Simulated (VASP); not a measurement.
# Si31Ni (a cell with a defect) in VASP: notebook

Si31Ni (a cell with a defect) is run at these levels: PBE; tasks: single point.

Program: VASP 6.6.1. These are calculated values, not measurements. Logs are shortened: lines on timing, memory, paths and dates and some standing lists are left out, and cuts for length are marked.

**1. The cell of the first run**

The cell holds a defect, 32 atoms: a = 9.474 Å, b = 9.474 Å, c = 9.474 Å, α = 109.47°, β = 109.47°, γ = 109.47°.

**2. Single point, PBE**

Input file INCAR:

```
SYSTEM = Si31Ni
  PREC = Accurate
  ENCUT = 520
  EDIFF = 1E-6
  ISMEAR = -1
  SIGMA = 0.01
  LREAL = Auto
  LASPH = .TRUE.
  NELM = 120
  ALGO = Normal
  ISIF = 2
  LWAVE = .FALSE.
  LCHARG = .FALSE.
  GGA = PE
  NELECT = 136.0
  NBANDS = 89
  GGA_COMPAT = .FALSE.
```

Input file KPOINTS:

```
Automatic mesh
0
G
  1 1 1
  0 0 0
```

Input file POSCAR:

```
Si31Ni
1.0
   -5.4697269702      5.4697269702      5.4697269702
    5.4697269702     -5.4697269702      5.4697269702
    5.4697269702      5.4697269702     -5.4697269702
Si Ni
31 1
Direct
    0.0099609838      0.0094134486      0.2568881569
   -0.0013945317      0.2466826398     -0.0034702116
    0.0029630172      0.4989942745      0.7480907485
   -0.0078957036      0.7482568615      0.5002573804
    0.2470955411     -0.0018324423     -0.0035685211
    0.2530381110      0.2524672820      0.7432320022
    0.2733779768      0.5193314046      0.4997832389
    0.2512773301      0.7541765232      0.2516205546
    0.4995581507      0.0026381285      0.7483764020
    0.5192917925      0.2717301353      0.4996768342
    0.4815212069      0.4815675756      0.2532130061
    0.5022111778      0.7498467918      0.0033220771
    0.7487777080     -0.0085741125      0.5000864492
    0.7547271458      0.2509631123      0.2517609503
    0.7504739447      0.5017427874      0.0034675043
    0.7288797383      0.7288856930      0.7470801154
    0.0009298508      0.0003806574      0.5000211153
    0.0123692620      0.2615788213      0.2567971554
    0.0009343491      0.5004587153     -0.0000483587
   -0.0105962574      0.7458723892      0.7498206489
    0.2619036612      0.0114409425      0.2565134812
    0.2474086570      0.2470044859     -0.0111314973
    0.2555032037      0.5045227943      0.7430050842
    0.2432252103      0.7537356979      0.5000446735
    0.5009879303      0.0003622220      0.0000067910
    0.5051972367      0.2549150042      0.7432473282
    0.4965842129      0.7393324157      0.2502098031
    0.7462886683     -0.0107569486      0.7499426037
    0.7540545289      0.2423420215      0.4998641870
    0.7396625890      0.4963481577      0.2505865070
    0.7587979322      0.7583163996      0.0112624758
    0.5014459376      0.5003153655      0.5003029501
```

Potentials or basis: VASP PAW PBE potentials, release 64 (Si, Ni).

The run is started by

```
$ cat potpaw_PBE.64/Si/POTCAR potpaw_PBE.64/Ni/POTCAR > POTCAR
$ mpirun -np 1 vasp_gam > vasp.out
```

OUTCAR:

```text
SYSTEM = Si31Ni
   PREC = Accurate
   ENCUT = 520
   EDIFF = 1E-6
   ISMEAR = -1
   LREAL = Auto
   LASPH = .TRUE.
   NELM = 120
   ISIF = 2
   GGA = PE
   NELECT = 136.0

 ion  position               nearest neighbor table
   1  0.010  0.009  0.257-  17 2.36  31 2.36  21 2.38  18 2.38
   2  0.999  0.247  0.997-  18 2.38  22 2.38  19 2.39  28 2.39
   3  0.003  0.499  0.748-  20 2.38  29 2.38  19 2.39  23 2.39
   4  0.992  0.748  0.500-  17 2.36  24 2.36  20 2.38  30 2.38
   5  0.247  0.998  0.996-  21 2.38  22 2.38  25 2.39  20 2.39
   6  0.253  0.252  0.743-  17 2.36  22 2.36  23 2.38  26 2.38
[... 24 lines left out ...]
  31  0.759  0.758  0.011-  16 2.33   1 2.36  12 2.38  15 2.38
  32  0.501  0.500  0.500-  11 2.23  16 2.23   7 2.23  10 2.23

  LATTYP: Found a body centered cubic cell.
 ALAT       =    10.9394539404

  Lattice vectors:

 A1 = (  -5.4697269702,   5.4697269702,   5.4697269702)
 A2 = (   5.4697269702,  -5.4697269702,   5.4697269702)
 A3 = (   5.4697269702,   5.4697269702,  -5.4697269702)

Analysis of symmetry for initial positions (statically):
=====================================================================
 Subroutine PRICEL returns:
 Original cell was already a primitive cell.

 Routine SETGRP: Setting up the symmetry group for a
 body centered cubic supercell.

 Subroutine GETGRP returns: Found  1 space group operations
 (whereof  1 operations were pure point group operations)
 out of a pool of 48 trial point group operations.

The static configuration has the point symmetry C_1 .

Analysis of symmetry for dynamics (positions and initial velocities):
=====================================================================
 Subroutine PRICEL returns:
 Original cell was already a primitive cell.

 Routine SETGRP: Setting up the symmetry group for a
 body centered cubic supercell.

 Subroutine GETGRP returns: Found  1 space group operations
 (whereof  1 operations were pure point group operations)
 out of a pool of 48 trial point group operations.

The dynamic configuration has the point symmetry C_1 .

 Subroutine INISYM returns: Found  1 space group operations
 (whereof  1 operations are pure point group operations),
 and found     1 'primitive' translations

----------------------------------------------------------------------------------------

                                     Primitive cell

  volume of cell :     654.5713
[... 129 lines left out ...]
   IBRION =     -1    ionic relax: 0-MD 1-quasi-New 2-CG
   NFREE  =      0    steps in history (QN), initial steepest desc. (CG)
   ISIF   =      2    stress and relaxation
   ISYM   =      2    0-nonsym 1-usesym 2-fastsym
   POTIM  = 0.5000    time-step for ionic-motion
   TEBEG  =    0.0;   TEEND  =   0.0 temperature during run
   PSTRESS=    0.0 pullay stress
   NELECT =     136.0000    total number of electrons
   NUPDOWN=      -1.0000    fix difference up-down
   EMIN   =  10.00;   EMAX   =-10.00  energy-range for DOS
   EFERMI =   0.00;   METHOD = LEGACY
   ISMEAR =    -1;   SIGMA  =   0.01  broadening in eV -4-tet -1-fermi 0-gaus
   EFERMI_NEDOS =   21; number of points for ismear=-14 and -15
   IALGO  =     38    algorithm
   IMIX   =      4    mixing-type and parameters
     AMIX     =   0.40;   BMIX     =  1.00
     AMIX_MAG =   1.60;   BMIX_MAG =  1.00
  volume/ion in A,a.u.               =      20.46       138.04
  Fermi-wavevector in a.u.,A,eV,Ry     =   0.969621  1.832319 12.791728  0.940165
  Thomas-Fermi vector in A             =   2.099689
   LORBIT       =      0    0 simple, 1 ext, 2 COOP (PROOUT), +10 PAW based schemes
   GGA     = PE    functional components
   LHFCALC =     F    Hartree Fock is set to
   AEXX    =    0.0000 exact exchange contribution
   IVDW    =     0    specifies the selected vdW correction
   LEPSILON=     F    determine dielectric tensor
   LRPA    =     F    only Hartree local field effects (RPA)
 non-spin polarized calculation
  energy-cutoff  :      520.00
  volume of cell :      654.57
 maximum number of plane-waves:      8775
 NGX is ok and might be reduce to    70
   NGX = 35   NGY = 35   NGZ = 35

 number of electron     135.9999988 magnetization

 Free energy of the ion-electron system (eV)
  ---------------------------------------------------
  ext. energy  EPLUGINS =         0.00000000
  ---------------------------------------------------
  free energy    TOTEN  =      -156.55226236 eV

  energy without entropy =     -156.55123131  energy(sigma->0) =     -156.55174684

 E-fermi :   6.2761     XC(G=0):  -9.3979

 val. band max:        6.2133001883   @ k =   0.0000   0.0000   0.0000
 cond. band min:       6.3320802431   @ k =   0.0000   0.0000   0.0000
 fundamental gap:      0.1187800548
 Fermi energy:         6.2761128374

 k-point     1 :       0.0000    0.0000    0.0000
  band No.  band energies     occupation
      1      -6.2100      2.00000
      2      -4.3740      2.00000
      3      -4.3283      2.00000
      4      -4.2978      2.00000
      5      -4.2973      2.00000
      6      -4.2899      2.00000
[... 72 lines left out ...]
     79       7.9836      0.00000
     80       7.9846      0.00000
 [bands above 80 left out]

------------------------ aborting loop because EDIFF is reached ----------------------------------------

  FORCE on cell =-STRESS in cart. coord.  units (eV):
  Direction    XX          YY          ZZ          XY          YZ          ZX
  --------------------------------------------------------------------------------------
  -------------------------------------------------------------------------------------
  Total       18.4099223     18.3966172     10.5712962      0.0306518     -0.0428707      0.1488465
  in kB       45.0614956     45.0289291     25.8750912      0.0750255     -0.1049335      0.3643278
  external PRESSURE =      38.6551719 kB  Pullay stress =       0.0000000 kB

 VOLUME and BASIS-vectors are now :
 -----------------------------------------------------------------------------
  energy-cutoff  :      520.00
  volume of cell :      654.57
      direct lattice vectors                 reciprocal lattice vectors
    -5.469726970  5.469726970  5.469726970     0.000000000  0.091412241  0.091412241
     5.469726970 -5.469726970  5.469726970     0.091412241  0.000000000  0.091412241
     5.469726970  5.469726970 -5.469726970     0.091412241  0.091412241  0.000000000

 POSITION                                       TOTAL-FORCE (eV/Angst)
 -----------------------------------------------------------------------------------
      1.40211      1.40810     -1.29914        -0.080232     -0.081718      0.162406
      1.33793      9.56356      1.36064        -0.176266      0.219120      0.065850
      6.80501      1.37870     -1.34628        -0.161942     -0.217529     -0.067718
      1.40249      4.07005      6.78303        -0.076401      0.063958     -0.163292
      9.55837      1.34205      1.36104         0.214310     -0.169537      0.061064
      4.06215      4.06840     -1.30030         0.079049      0.077783      0.165822
[... 24 lines left out ...]
      0.05897      0.06424      8.23660        -0.099897     -0.102165      0.167650
      2.73034      2.74270      2.74284         0.003185     -0.008991      0.001219
 -----------------------------------------------------------------------------------
    total drift:                               -0.002925     -0.000425     -0.000368

  FREE ENERGIE OF THE ION-ELECTRON SYSTEM (eV)
  ---------------------------------------------------
  free  energy   TOTEN  =      -156.5522623583 eV

  energy  without entropy=     -156.5512313127  energy(sigma->0) =     -156.55174684
```

It took 3.5 min on 1 thread of Intel Xeon 8481C, shared host; peak memory 0.62 GiB.

What came out:

```yaml
Free_energy: -156.5523 eV
Largest_force: 0.335 eV/Å
```

Forces on the atoms (eV/Å):
```
Si  -0.080 -0.082  0.162
Si  -0.176  0.219  0.066
Si  -0.162 -0.218 -0.068
Si  -0.076  0.064 -0.163
Si   0.214 -0.170  0.061
Si   0.079  0.078  0.166
Si   0.231 -0.222 -0.043
Si   0.171  0.210 -0.071
Si  -0.212 -0.168 -0.070
Si  -0.230  0.243 -0.017
Si  -0.233 -0.216  0.039
Si  -0.207  0.163  0.065
Si   0.070 -0.074 -0.163
Si   0.213  0.169 -0.068
Si   0.172 -0.207  0.061
Si   0.220  0.239  0.024
Si  -0.010  0.021  0.001
Si  -0.042 -0.013  0.199
Si  -0.004  0.004  0.000
Si  -0.054  0.007 -0.200
Si   0.002 -0.058  0.190
Si   0.104  0.098  0.165
Si   0.012  0.042  0.208
Si  -0.107  0.101 -0.162
Si  -0.004  0.011  0.002
Si   0.057  0.000  0.198
Si   0.054 -0.014 -0.203
Si   0.007 -0.060 -0.189
Si   0.108 -0.102 -0.156
Si  -0.018  0.043 -0.202
Si  -0.100 -0.102  0.168
Ni   0.003 -0.009  0.001
```

Caveat: the k points lie up to 0.81 Å⁻¹ apart, too coarse for converged energies, forces and pressures; the cell carries a net charge on a neutralising background, which shifts energy and pressure; the cell is charged against a uniform background, so pressure and absolute levels hang on convention. Spin polarisation is off, so any magnetic state and its effect on volume and gap are missing.

**3. Single point, PBE**

Input file INCAR:

```
PREC = Accurate
ENCUT = 520
EDIFF = 1E-6
ISMEAR = -1
SIGMA = 0.01
LREAL = Auto
LASPH = True
NELM = 120
ALGO = Normal
ISIF = 2
LWAVE = False
LCHARG = True
GGA = PE
LELF = True
LVHAR = True
NBANDS = 89
GGA_COMPAT = False
```

Input file KPOINTS:

```
regular mesh
0
Gamma
  1 1 1
```

Input file POSCAR:

```
Si31Ni
1.0
   -5.4697269702      5.4697269702      5.4697269702
    5.4697269702     -5.4697269702      5.4697269702
    5.4697269702      5.4697269702     -5.4697269702
Si Ni
31 1
Direct
   -0.0091386249     -0.0092570986      0.2407655449
    0.0030333506      0.2521898958      0.0048156574
   -0.0041540572      0.5007078665      0.7491087146
    0.0075163575      0.7484502948      0.4997200914
    0.2525573812      0.0030777571      0.0048825313
    0.2499865416      0.2496150012      0.7585742307
    0.2538373652      0.4787898887      0.4997690293
    0.2513642209      0.7458862779      0.2501567690
    0.5006904301     -0.0047462605      0.7490128531
    0.4786222814      0.2527396306      0.4995536934
    0.5199220122      0.5198402571      0.2743987631
    0.4982058473      0.7471636538     -0.0055069989
    0.7488270193      0.0073098340      0.4994396767
    0.7462895862      0.2510840683      0.2504754672
    0.7474020061      0.4975922207     -0.0054325258
    0.7449579766      0.7450501021      0.7248270126
   -0.0005154511     -0.0009535000      0.4997057525
   -0.0058937553      0.2442130177      0.2490054386
   -0.0004988429      0.4991160190     -0.0004090748
    0.0046383292      0.7538375711      0.7502111434
    0.2440558326     -0.0065965314      0.2486406565
    0.2600549659      0.2599671911      0.0193336597
    0.2450675461      0.4949459244      0.7505073803
    0.2581449563      0.7384004077      0.4995434515
    0.4994242294     -0.0009555460     -0.0003923850
    0.4951771552      0.2443435189      0.7505480078
    0.5035252376      0.7540203420      0.2489682608
    0.7539159166      0.0046090622      0.7499562654
    0.7388290221      0.2580017145      0.4999162482
    0.7542907876      0.5031983304      0.2492502564
    0.7406282792      0.7400592121     -0.0200862670
    0.4996401284      0.4985978591      0.4995389450
```

Potentials or basis: VASP PAW PBE potentials, release 64 (Si, Ni).

The run is started by

```
$ cat potpaw_PBE.64/Si/POTCAR potpaw_PBE.64/Ni/POTCAR > POTCAR
$ mpirun -np 1 vasp_gam > vasp.out
```

Run time: 5.7 min. Hardware: 1 thread of Intel Xeon (Emerald Rapids), shared host; peak memory 0.64 GiB.

Results (log left out):

| Item | Value |
| --- | --- |
| Free energy | -169.2654 eV |
| Pressure | -0.7 GPa |
| Largest force | 0.227 eV/Å |

Forces on the atoms (eV/Å):
```
Si   0.021  0.038  0.110
Si   0.114  0.164 -0.081
Si   0.108 -0.166  0.082
Si   0.026 -0.028 -0.098
Si   0.161  0.118 -0.090
Si  -0.025 -0.031  0.104
Si  -0.127  0.116  0.040
Si  -0.113  0.166  0.087
Si  -0.167  0.111  0.090
Si   0.121 -0.113  0.032
Si   0.112  0.123 -0.044
Si  -0.173 -0.116 -0.089
Si  -0.020  0.036 -0.107
Si   0.167 -0.118  0.089
Si  -0.119 -0.170 -0.078
Si  -0.128 -0.108 -0.039
Si   0.001 -0.005 -0.003
Si  -0.021  0.141 -0.021
Si  -0.001  0.001 -0.013
Si  -0.031 -0.140  0.028
Si   0.142 -0.019 -0.012
Si   0.111  0.113 -0.062
Si  -0.136  0.015 -0.024
Si  -0.109  0.117  0.058
Si   0.010  0.003 -0.004
Si   0.019 -0.142 -0.016
Si   0.033  0.144  0.024
Si  -0.144 -0.022  0.020
Si   0.111 -0.123  0.070
Si   0.141  0.029  0.017
Si  -0.096 -0.120 -0.070
Ni   0.016 -0.015  0.002
```

Stress tensor (GPa, compression positive):
```
-1.51  0.00  0.02
 0.00 -1.51 -0.03
 0.02 -0.03  0.97
```

Levels at points of the mesh, in eV from the Fermi level:
| k point | band 65 | band 66 | band 67 | band 68 | band 69 | band 70 |
| --- | --- | --- | --- | --- | --- | --- |
| (0.00, 0.00, 0.00) | -1.20 | -1.16 | -0.17 | 0.17 | 0.23 | 0.26 |

Caveat: the k points lie up to 0.81 Å⁻¹ apart, too coarse for converged energies, forces and pressures.

**4. Single point, PBE**

Input file INCAR:

```
SYSTEM = Si31Ni
PREC     = Accurate       ! precision mode
ENCUT    = 520            ! plane-wave cutoff, eV
EDIFF    = 1E-6           ! SCF threshold, eV
ISMEAR   = -1             ! smearing method
SIGMA    = 0.01           ! smearing width, eV
LREAL    = Auto         
LASPH    = .True.         ! aspherical terms in the spheres
NELM     = 120            ! most SCF steps
ALGO     = Normal         ! electronic algorithm
ISIF     = 2              ! what is computed and relaxed
LWAVE    = .False.        ! write WAVECAR
LCHARG   = .False.        ! write CHGCAR
GGA      = PE             ! functional
NELECT   = 136.0        
NBANDS   = 89             ! bands
GGA_COMPAT= .False.
```

Input file KPOINTS:

```
Automatic mesh
0
Gamma
  1 1 1
  0.25 0.25 0.25
```

Input file POSCAR:

```
Si31Ni
1.0
   -5.4697269702      5.4697269702      5.4697269702
    5.4697269702     -5.4697269702      5.4697269702
    5.4697269702      5.4697269702     -5.4697269702
Si Ni
31 1
Direct
    0.0099609838      0.0094134486      0.2568881569
   -0.0013945317      0.2466826398     -0.0034702116
    0.0029630172      0.4989942745      0.7480907485
   -0.0078957036      0.7482568615      0.5002573804
    0.2470955411     -0.0018324423     -0.0035685211
    0.2530381110      0.2524672820      0.7432320022
    0.2733779768      0.5193314046      0.4997832389
    0.2512773301      0.7541765232      0.2516205546
    0.4995581507      0.0026381285      0.7483764020
    0.5192917925      0.2717301353      0.4996768342
    0.4815212069      0.4815675756      0.2532130061
    0.5022111778      0.7498467918      0.0033220771
    0.7487777080     -0.0085741125      0.5000864492
    0.7547271458      0.2509631123      0.2517609503
    0.7504739447      0.5017427874      0.0034675043
    0.7288797383      0.7288856930      0.7470801154
    0.0009298508      0.0003806574      0.5000211153
    0.0123692620      0.2615788213      0.2567971554
    0.0009343491      0.5004587153     -0.0000483587
   -0.0105962574      0.7458723892      0.7498206489
    0.2619036612      0.0114409425      0.2565134812
    0.2474086570      0.2470044859     -0.0111314973
    0.2555032037      0.5045227943      0.7430050842
    0.2432252103      0.7537356979      0.5000446735
    0.5009879303      0.0003622220      0.0000067910
    0.5051972367      0.2549150042      0.7432473282
    0.4965842129      0.7393324157      0.2502098031
    0.7462886683     -0.0107569486      0.7499426037
    0.7540545289      0.2423420215      0.4998641870
    0.7396625890      0.4963481577      0.2505865070
    0.7587979322      0.7583163996      0.0112624758
    0.5014459376      0.5003153655      0.5003029501
```

The run is started by

```
$ cat potpaw_PBE.64/Si/POTCAR potpaw_PBE.64/Ni/POTCAR > POTCAR
$ mpirun -np 1 vasp_std > vasp.out
```

Run time: 3.8 min. Hardware: 1 thread of Intel Xeon 8481C, shared host; peak memory 0.67 GiB.

Results (log left out):

- Free energy: -157.9918 eV
- Largest force: 0.028 eV/Å

Forces on the atoms (eV/Å):
```
Si   0.002  0.003 -0.007
Si  -0.017  0.004  0.010
Si  -0.005  0.004 -0.014
Si   0.006 -0.019  0.014
Si   0.002 -0.009  0.009
Si  -0.005 -0.004 -0.006
Si   0.019 -0.012 -0.013
Si   0.011 -0.004 -0.014
Si   0.001 -0.006 -0.015
Si  -0.011  0.024  0.009
Si  -0.017 -0.002  0.013
Si   0.013  0.006  0.010
Si  -0.011  0.008  0.008
Si  -0.010  0.015 -0.012
Si   0.014  0.010  0.007
Si   0.004  0.019 -0.001
Si  -0.003  0.008 -0.005
Si   0.003 -0.005  0.008
Si   0.001 -0.002 -0.002
Si  -0.007  0.005 -0.009
Si   0.005 -0.006  0.003
Si   0.003  0.004 -0.003
Si   0.004 -0.001  0.019
Si  -0.008  0.002  0.002
Si   0.001  0.001 -0.001
Si   0.006 -0.002  0.010
Si   0.006 -0.004 -0.012
Si  -0.002 -0.008  0.001
Si   0.014 -0.008  0.003
Si  -0.016 -0.002 -0.010
Si  -0.009 -0.006  0.002
Ni   0.006 -0.013 -0.002
```

Levels at points of the mesh, in eV from the Fermi level:
| k point | band 65 | band 66 | band 67 | band 68 | band 69 | band 70 | band 71 | band 72 |
| --- | --- | --- | --- | --- | --- | --- | --- | --- |
| (0.25, 0.25, 0.25) | -1.32 | -1.23 | -0.19 | -0.19 | 0.18 | 0.84 | 0.84 | 0.86 |

Caveat: the k points lie up to 0.81 Å⁻¹ apart, too coarse for converged energies, forces and pressures; the cell carries a net charge on a neutralising background, which shifts energy and pressure; the cell is charged against a uniform background, so pressure and absolute levels hang on convention. Spin polarisation is off, so any magnetic state and its effect on volume and gap are missing.
